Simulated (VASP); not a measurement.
# Tl2S (P-3m1) in VASP: further runs, part 2 of 2

VASP 6.6.1. Earlier steps stand in the parts before.

### 3 Relaxation of cell and atoms, PBEsol

The COD entry that gives the cell may itself be a prediction, so a difference from it is no test against experiment.

This run uses another cell than the first one, of 28.71 Å³/atom, 0.983 times its volume.

Input file INCAR:

```
PREC     = Accurate       # precision mode
ENCUT    = 600            # plane-wave cutoff, eV
EDIFF    = 1E-6           # SCF threshold, eV
ISMEAR   = 0              # smearing method
SIGMA    = 0.1            # smearing width, eV
LREAL    = False          # projectors in reciprocal space
LASPH    = True           # aspherical terms in the spheres
NELM     = 100            # most SCF steps
ALGO     = Normal         # electronic algorithm
ISIF     = 3              # what is computed and relaxed
LWAVE    = False          # write WAVECAR
LCHARG   = False          # write CHGCAR
GGA      = PS             # functional
IBRION   = 2              # ionic algorithm
NSW      = 100            # ionic steps
EDIFFG   = -0.002         # ionic threshold
```

Input file KPOINTS:

```
regular mesh
0
Gamma
  12 12 8
```

Input file POSCAR:

```
Tl2S
1.0
    4.0500000000      0.0000000000      0.0000000000
   -2.0250000000      3.5074028853      0.0000000000
    0.0000000000      0.0000000000      6.0633333333
Tl S
2 1
Direct
    0.3333333333      0.6666666667      0.7258000000
    0.6666666667      0.3333333333      0.2742000000
    0.0000000000      0.0000000000      0.0000000000
```

Potentials or basis: VASP PAW PBE potentials, release 64 (Tl_d, S).

The run is started by

```sh
$ cat potpaw_PBE.64/Tl_d/POTCAR potpaw_PBE.64/S/POTCAR > POTCAR
$ mpirun -np 1 vasp_std > vasp.out
```

OUTCAR:

```text
PREC = Accurate
   ENCUT = 600
   EDIFF = 1E-6
   ISMEAR = 0
   LREAL = False
   LASPH = True
   NELM = 100
   ISIF = 3
   GGA = PS
   IBRION = 2
   NSW = 100
   EDIFFG = -0.002

 ion  position               nearest neighbor table
   1  0.333  0.667  0.726-   3 2.87   3 2.87   3 2.87   2 3.60   2 3.60   2 3.60   2 4.06   2 4.06
                             2 4.06
   2  0.667  0.333  0.274-   3 2.87   3 2.87   3 2.87   1 3.60   1 3.60   1 3.60   1 4.06   1 4.06
                             1 4.06
   3  0.000  0.000  0.000-   1 2.87   2 2.87   1 2.87   2 2.87   2 2.87   1 2.87

  LATTYP: Found a hexagonal cell.
 ALAT       =     4.0500000000
 C/A-ratio  =     1.4971193416

  Lattice vectors:

 A1 = (   4.0500000000,   0.0000000000,   0.0000000000)
 A2 = (  -2.0250000000,   3.5074028853,   0.0000000000)
 A3 = (   0.0000000000,   0.0000000000,   6.0633333333)
[... 845 lines left out ...]
     20       9.7611      0.00000

 [... further k-points ...]

[... ionic steps 4 to 30 ...]

--------------------------------------- Ionic step       31  -------------------------------------------

 number of electron      31.9999994 magnetization

------------------------ aborting loop because EDIFF is reached ----------------------------------------
[... 69 lines left out ...]
--------------------------------------- Ionic step       33  -------------------------------------------

 number of electron      31.9999994 magnetization

 Free energy of the ion-electron system (eV)
  ---------------------------------------------------
  ext. energy  EPLUGINS =         0.00000000
  ---------------------------------------------------
  free energy    TOTEN  =       -10.52698397 eV

  energy without entropy =      -10.52545272  energy(sigma->0) =      -10.52621835

 E-fermi :   4.9718     XC(G=0):  -9.4737

 val. band max:        4.9627373012   @ k =   0.0833   0.0000   0.1250
 cond. band min:       5.0030406802   @ k =   0.4167  -0.0000   0.1250
 fundamental gap:      0.0403033791
 Fermi energy:         4.9717813583

 k-point     1 :       0.0000    0.0000    0.0000
  band No.  band energies     occupation
      1      -8.2056      2.00000
      2      -6.4931      2.00000
      3      -6.4931      2.00000
      4      -6.4847      2.00000
      5      -6.4226      2.00000
      6      -6.4226      2.00000
[... 573 lines left out ...]
  FREE ENERGIE OF THE ION-ELECTRON SYSTEM (eV)
  ---------------------------------------------------
  free  energy   TOTEN  =       -10.5269839746 eV

  energy  without entropy=      -10.5254527217  energy(sigma->0) =      -10.52621835

 reached required accuracy - stopping structural energy minimisation
```

OSZICAR:

```text
N       E                     dE             d eps       ncg     rms          rms(c)
DAV:   1     0.172164689605E+03    0.17216E+03   -0.17604E+04  5240   0.162E+03
DAV:   2    -0.356568540604E+01   -0.17573E+03   -0.16883E+03  5868   0.314E+02
DAV:   3    -0.109285177411E+02   -0.73628E+01   -0.71378E+01  6112   0.483E+01
[... 218 lines left out ...]
DAV:   2    -0.105269840313E+02    0.41959E-06   -0.33243E-05  5996   0.508E-02    0.497E-03
DAV:   3    -0.105269836357E+02    0.39561E-06   -0.88779E-07  2780   0.878E-03
  32 F= -.10526984E+02 E0= -.10526217E+02  d E =-.301734E-05
       N       E                     dE             d eps       ncg     rms          rms(c)
DAV:   1    -0.105269840083E+02    0.23022E-07   -0.34674E-04  5364   0.108E-01    0.407E-03
DAV:   2    -0.105269839746E+02    0.33690E-07   -0.37148E-06  5136   0.171E-02
  33 F= -.10526984E+02 E0= -.10526218E+02  d E =-.335624E-05
```

CONTCAR:

```text
Tl2S
   1.00000000000000
     4.1892719244282910    0.0000000000000000   -0.0000000000000000
    -2.0946359622141455    3.6280159098860354   -0.0000000000000001
    -0.0000000000000000   -0.0000000000000001    5.7594434061298054
  Tl              S
     2     1
Direct
     0.3333333332999970    0.6666666667000030    0.7224217361474888
     0.6666666667000030    0.3333333332999970    0.2775782638525113
     0.0000000000000000    0.0000000000000000    0.0000000000000000

  0.00000000E+00  0.00000000E+00  0.00000000E+00
  0.00000000E+00  0.00000000E+00  0.00000000E+00
  0.00000000E+00  0.00000000E+00  0.00000000E+00
```

It took 15 min on 1 thread of Intel Xeon 6975P-C (Granite Rapids), shared host; peak memory 0.41 GiB.

What came out:

```yaml
Free_energy: -10.5270 eV
Relaxed_volume: 29.18 Å³/atom
Relaxed_cell: a = 4.189 Å, b = 4.189 Å, c = 5.759 Å, α = 90.00°, β = 90.00°, γ = 120.00°
Space_group_after_relaxing_to_0.05_Å: P-3m1 (No. 164)
Energy_gained_by_relaxing: 4.8 meV/atom
Ionic_steps: 33
Pressure_after_relaxing: 0.0 GPa
Band_gap_on_the_k_mesh: none (metal or under the smearing width)
```

Step by step:
```tsv
step	energy change (eV)	largest force (eV/Å)	pressure (GPa)	volume (Å³)
1	0.0000	0.0594	0.66	86.13
2	-0.0047	0.0332	0.05	87.61
3	-0.0049	0.0579	-0.09	88.02
4	-0.0070	0.0411	-0.07	88.18
5	-0.0112	0.0087	-0.05	88.64
6	-0.0091	0.1139	-0.14	89.44
7	-0.0122	0.0432	-0.09	88.93
8	-0.0127	0.0498	0.02	88.49
9	-0.0131	0.0601	0.18	87.80
10	-0.0134	0.0503	0.16	87.77
11	-0.0140	0.0211	0.08	87.71
12	-0.0140	0.0376	-0.09	87.57
13	-0.0142	0.0099	-0.02	87.63
14	-0.0142	0.0080	-0.01	87.63
15	-0.0142	0.0075	0.00	87.61
16	-0.0143	0.0050	0.02	87.55
17	-0.0143	0.0006	0.04	87.41
18	-0.0143	0.0009	0.03	87.45
19	-0.0143	0.0051	0.00	87.55
20	-0.0143	0.0044	-0.01	87.54
21	-0.0143	0.0032	0.00	87.52
22	-0.0143	0.0038	0.02	87.52
23	-0.0143	0.0044	0.00	87.53
24	-0.0143	0.0050	0.02	87.54
25	-0.0143	0.0052	0.02	87.54
26	-0.0143	0.0054	-0.02	87.63
27	-0.0143	0.0056	-0.03	87.60
28	-0.0143	0.0053	-0.02	87.58
29	-0.0143	0.0051	-0.01	87.56
30	-0.0143	0.0054	-0.01	87.55
31	-0.0143	0.0051	-0.01	87.55
32	-0.0143	0.0004	0.00	87.54
33	-0.0143	0.0009	0.00	87.54
```

Final structure:
```xyz
3
Lattice="4.1893 0.0000 0.0000 -2.0946 3.6280 0.0000 0.0000 0.0000 5.7594" Properties=species:S:1:pos:R:3 pbc="T T T"
Tl    0.0000    2.4187    4.1607
Tl    2.0946    1.2093    1.5987
S     0.0000    0.0000    0.0000
```

Caveat: the PAW data sets were made with another functional, which shifts forces and pressure a little.

### 4 Single point, PBEsol

This run uses another cell than the first one, of 28.71 Å³/atom, 0.983 times its volume.

Input file INCAR:

```
SYSTEM = Tl2S
PREC     = Accurate       ! precision mode
ENCUT    = 520            ! plane-wave cutoff, eV
EDIFF    = 1E-6           ! SCF threshold, eV
ISMEAR   = 0              ! smearing method
SIGMA    = 0.1            ! smearing width, eV
LREAL    = .False.        ! projectors in reciprocal space
LASPH    = .True.         ! aspherical terms in the spheres
NELM     = 100            ! most SCF steps
ALGO     = Normal         ! electronic algorithm
ISIF     = 2              ! what is computed and relaxed
LWAVE    = .False.        ! write WAVECAR
LCHARG   = .False.        ! write CHGCAR
GGA      = PS             ! functional
NBANDS   = 23             ! bands
```

Input file KPOINTS:

```
Automatic mesh
0
Gamma
  6 6 4
  0 0 0
```

POSCAR is that of step 3.

The run is started by

```sh
$ cat potpaw_PBE.64/Tl_d/POTCAR potpaw_PBE.64/S/POTCAR > POTCAR
$ mpirun -np 1 vasp_std > vasp.out
```

Run time: 18 s. Hardware: 1 thread of Intel Xeon 6975P-C (Granite Rapids), shared host; peak memory 0.21 GiB.

Results (log left out):

| Property | Result |
| --- | --- |
| Free energy | -10.5181 eV |
| Pressure | 0.6 GPa |
| Largest force | 0.041 eV/Å |
| Band gap on the k mesh | none (metal or under the smearing width) |

Forces in eV/Å, atoms in the order of the input:
```
Tl   0.000  0.000 -0.041
Tl   0.000  0.000  0.041
S    0.000  0.000  0.000
```

Stress tensor (GPa, compression positive):
```
0.82 0.00 0.00
0.00 0.82 0.00
0.00 0.00 0.21
```

Levels at points of the mesh, in eV from the Fermi level:
| k point | band 14 | band 15 | band 16 | band 17 | band 18 | band 19 |
| --- | --- | --- | --- | --- | --- | --- |
| (0.00, 0.00, 0.00) | -1.58 | -1.58 | 0.80 | 0.88 | 4.05 | 4.05 |
| (0.50, 0.00, 0.00) | -3.23 | -2.46 | -1.85 | -0.16 | 3.53 | 3.72 |
| (0.00, 0.00, 0.50) | -1.61 | -1.61 | -1.54 | 3.71 | 4.22 | 4.75 |
| (0.50, 0.00, 0.50) | -3.99 | -2.29 | -0.46 | 0.57 | 2.89 | 2.94 |

Caveat: the PAW data sets were made with another functional, which shifts forces and pressure a little. The run has no spin-orbit coupling, so splittings on Tl are missing.

### 5 The runs side by side

```tsv
task	cell	k mesh	cutoff (eV)	gap on the mesh (eV)	pressure (GPa)	largest force (eV/Å)
single point	P-3m1, 29.2 Å³/atom	12 × 12 × 8	520	none	0.0	0.01
relaxation of cell and atoms	relaxed	12 × 12 × 8	600	none	0.0	-
single point	P-3m1, 28.71 Å³/atom	6 × 6 × 4	520	none	0.6	0.04
```

Alike in all rows: level PBEsol; potentials or basis VASP PAW PBE potentials, release 64 (Tl_d, S); no spin polarisation; smearing gaussian 0.1 eV.

Caveats: the PAW data sets were made with another functional, which shifts forces and pressure a little.

Total energies depend on the potentials used, so only differences within one code and one set of settings carry meaning.
